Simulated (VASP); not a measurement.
# HgPd (P4/mmm) in VASP: further runs, part 2 of 2

VASP 6.6.1.

## 3. Single point, PBEsol (strain +0.000 along x and y, +0.030 along z)

INCAR reads:

```
SYSTEM = HgPd
PREC = Accurate
ENCUT = 520
EDIFF = 1E-6
ISMEAR = 0
SIGMA = 0.15
LREAL = .False.
LASPH = .True.
NELM = 60
ALGO = Fast
ISIF = 2
LWAVE = .False.
LCHARG = .False.
GGA = PS
NBANDS = 18
```

KPOINTS reads:

```
regular mesh
0
Gamma
  16 16 14
  0 0 0
```

POSCAR reads:

```
HgPd
1.0
    3.0299525574      0.0000000000      0.0000000000
    0.0000000000      3.0299525574      0.0000000000
    0.0000000000      0.0000000000      3.8027600000
Hg Pd
1 1
Direct
    0.0000000000      0.0000000000      0.0000000000
    0.5000000000      0.5000000000      0.5000000000
```

Potentials or basis: VASP PAW PBE potentials, release 64 (Hg, Pd).

Started as:

```sh
$ cat potpaw_PBE.64/Hg/POTCAR potpaw_PBE.64/Pd/POTCAR > POTCAR
$ mpirun -np 1 vasp_std > vasp.out
```

OUTCAR:

```text
SYSTEM = HgPd
   PREC = Accurate
   ENCUT = 520
   EDIFF = 1E-6
   ISMEAR = 0
   LREAL = .False.
   LASPH = .True.
   NELM = 60
   ISIF = 2
   GGA = PS

 ion  position               nearest neighbor table
   1  0.000  0.000  0.000-   2 2.86   2 2.86   2 2.86   2 2.86   2 2.86   2 2.86   2 2.86   2 2.86

   2  0.500  0.500  0.500-   1 2.86   1 2.86   1 2.86   1 2.86   1 2.86   1 2.86   1 2.86   1 2.86

  LATTYP: Found a simple tetragonal cell.
 ALAT       =     3.0299525574
 C/A-ratio  =     1.2550559548

  Lattice vectors:

[... 694 lines left out ...]

  FORCE on cell =-STRESS in cart. coord.  units (eV):
  Direction    XX          YY          ZZ          XY          YZ          ZX
  --------------------------------------------------------------------------------------
  -------------------------------------------------------------------------------------
  Total       -0.6523569     -0.6523569     -0.7506081      0.0000000     -0.0000000      0.0000000
  in kB      -29.9381703    -29.9381703    -34.4471485      0.0000000     -0.0000000      0.0000000
  external PRESSURE =     -31.4411630 kB  Pullay stress =       0.0000000 kB

 VOLUME and BASIS-vectors are now :
 -----------------------------------------------------------------------------
  energy-cutoff  :      520.00
  volume of cell :       34.91
      direct lattice vectors                 reciprocal lattice vectors
     3.029952557  0.000000000  0.000000000     0.330038171  0.000000000  0.000000000
     0.000000000  3.029952557  0.000000000     0.000000000  0.330038171  0.000000000
     0.000000000  0.000000000  3.802760000     0.000000000  0.000000000  0.262966898

 POSITION                                       TOTAL-FORCE (eV/Angst)
 -----------------------------------------------------------------------------------
      0.00000      0.00000      0.00000         0.000000      0.000000      0.000000
      1.51498      1.51498      1.90138         0.000000      0.000000      0.000000
 -----------------------------------------------------------------------------------
    total drift:                                0.000000      0.000000     -0.000000

  FREE ENERGIE OF THE ION-ELECTRON SYSTEM (eV)
  ---------------------------------------------------
  free  energy   TOTEN  =        -6.9800628197 eV

  energy  without entropy=       -6.9753087502  energy(sigma->0) =       -6.97768578
```

Run time: 1.9 min. Hardware: 1 thread of Intel Xeon 8259CL, shared host; peak memory 0.34 GiB.

What came out:

| Item | Value |
| --- | --- |
| Free energy | -6.9801 eV |
| Pressure | -3.1 GPa |
| Band gap on the k mesh | zero (bands 11 and 12 overlap by 3.68 eV) |

Stress tensor (GPa, compression positive):
```
-2.99  0.00  0.00
 0.00 -2.99  0.00
 0.00  0.00 -3.44
```

Levels at points of the mesh, in eV from the Fermi level:
| k point | band 8 | band 9 | band 10 | band 11 | band 12 | band 13 | band 14 | band 15 |
| --- | --- | --- | --- | --- | --- | --- | --- | --- |
| (0.00, 0.00, 0.00) | -2.66 | -1.43 | -1.43 | -1.25 | 2.30 | 7.74 | 8.37 | 8.37 |
| (0.50, 0.00, 0.00) | -3.39 | -3.29 | -2.27 | -1.82 | 0.33 | 9.37 | 9.72 | 10.57 |
| (0.50, 0.50, 0.00) | -1.63 | -1.63 | -0.70 | 0.11 | 0.11 | 3.12 | 6.36 | 9.90 |
| (0.00, 0.00, 0.50) | -3.64 | -2.20 | -2.20 | -1.90 | -1.39 | 12.71 | 12.71 | 14.15 |
| (0.50, 0.00, 0.50) | -1.63 | -1.47 | -1.42 | -1.28 | -0.75 | 1.81 | 4.31 | 13.78 |
| (0.50, 0.50, 0.50) | -3.87 | -1.62 | -0.69 | 1.58 | 5.28 | 5.28 | 6.31 | 6.31 |

Caveat: the cell differs from its parent crystal (strain +0.000 along x and y, +0.030 along z); the cell stands under tension; the PAW data sets were made with another functional, which shifts forces and pressure a little; spin-orbit coupling is left out, which moves the levels of the heavy elements.

## 4. Single point, PBEsol (strain +0.030 along x and y, -0.030 along z)

INCAR reads:

```
SYSTEM = HgPd
PREC = Accurate
ENCUT = 520
EDIFF = 1E-6
ISMEAR = 0
SIGMA = 0.15
LREAL = .False.
LASPH = .True.
NELM = 80
ALGO = Fast
ISIF = 2
LWAVE = .False.
LCHARG = .True.
GGA = PS
LELF = .True.
LVHAR = .True.
NBANDS = 18
```

KPOINTS is that of step 3.

POSCAR reads:

```
HgPd
1.0
    3.1208511341      0.0000000000      0.0000000000
    0.0000000000      3.1208511341      0.0000000000
    0.0000000000      0.0000000000      3.5812400000
Hg Pd
1 1
Direct
    0.0000000000      0.0000000000      0.0000000000
    0.5000000000      0.5000000000      0.5000000000
```

Started as:

```sh
$ cat potpaw_PBE.64/Hg/POTCAR potpaw_PBE.64/Pd/POTCAR > POTCAR
$ mpirun -np 1 vasp_std > vasp.out
```

Wall time 2 min (1 thread of Intel Xeon 8259CL, shared host); peak memory 0.34 GiB.

It converged, with:

```
Free energy            : -6.9694 eV
Pressure               : -2.9 GPa
Band gap on the k mesh : zero (bands 11 and 12 overlap by 3.32 eV)
```

Stress tensor (GPa, compression positive):
```
-3.41  0.00  0.00
 0.00 -3.41  0.00
 0.00  0.00 -1.95
```

Levels at points of the mesh, in eV from the Fermi level:
```tsv
k point	band 7	band 8	band 9	band 10	band 11	band 12	band 13	band 14	band 15	band 16
(0.00, 0.00, 0.00)	-3.10	-2.62	-1.52	-1.52	-1.44	3.58	7.38	7.38	9.14	14.05
(0.50, 0.00, 0.00)	-3.94	-3.33	-3.19	-2.49	-1.95	-0.05	10.52	10.59	11.54	11.86
(0.50, 0.50, 0.00)	-1.91	-1.60	-1.60	-1.01	-0.33	-0.33	2.76	5.64	10.74	11.32
(0.00, 0.00, 0.50)	-5.25	-3.59	-2.44	-2.44	-1.66	-1.44	12.42	12.42	13.30	13.85
(0.50, 0.00, 0.50)	-2.76	-1.63	-1.49	-1.36	-1.29	-0.85	1.97	4.33	13.26	13.53
(0.50, 0.50, 0.50)	-4.00	-4.00	-1.52	-0.99	1.15	5.57	5.57	6.30	6.30	6.57
```

Caveat: the cell differs from its parent crystal (strain +0.030 along x and y, -0.030 along z); the PAW data sets were made with another functional, which shifts forces and pressure a little; spin-orbit coupling is left out, which moves the levels of the heavy elements.

## 5. The runs side by side

| cell | gap on the mesh (eV) | pressure (GPa) |
| --- | --- | --- |
| a = 3.075, b = 3.075, c = 3.637 Å, 2 atoms | none | -1.1 |
| a = 3.030, b = 3.030, c = 3.803 Å, 2 atoms | none | -3.1 |
| a = 3.121, b = 3.121, c = 3.581 Å, 2 atoms | none | -2.9 |

Alike in all rows: task single point; level PBEsol; potentials or basis VASP PAW PBE potentials, release 64 (Hg, Pd); no spin polarisation; k mesh 16 × 16 × 14; cutoff (eV) 520; smearing gaussian 0.15 eV.

Caveats: the PAW data sets were made with another functional, which shifts forces and pressure a little; spin-orbit coupling is left out, which moves the levels of the heavy elements; the cell stands under tension (at least some runs).

Total energies depend on the potentials used, so only differences within one code and one set of settings carry meaning.
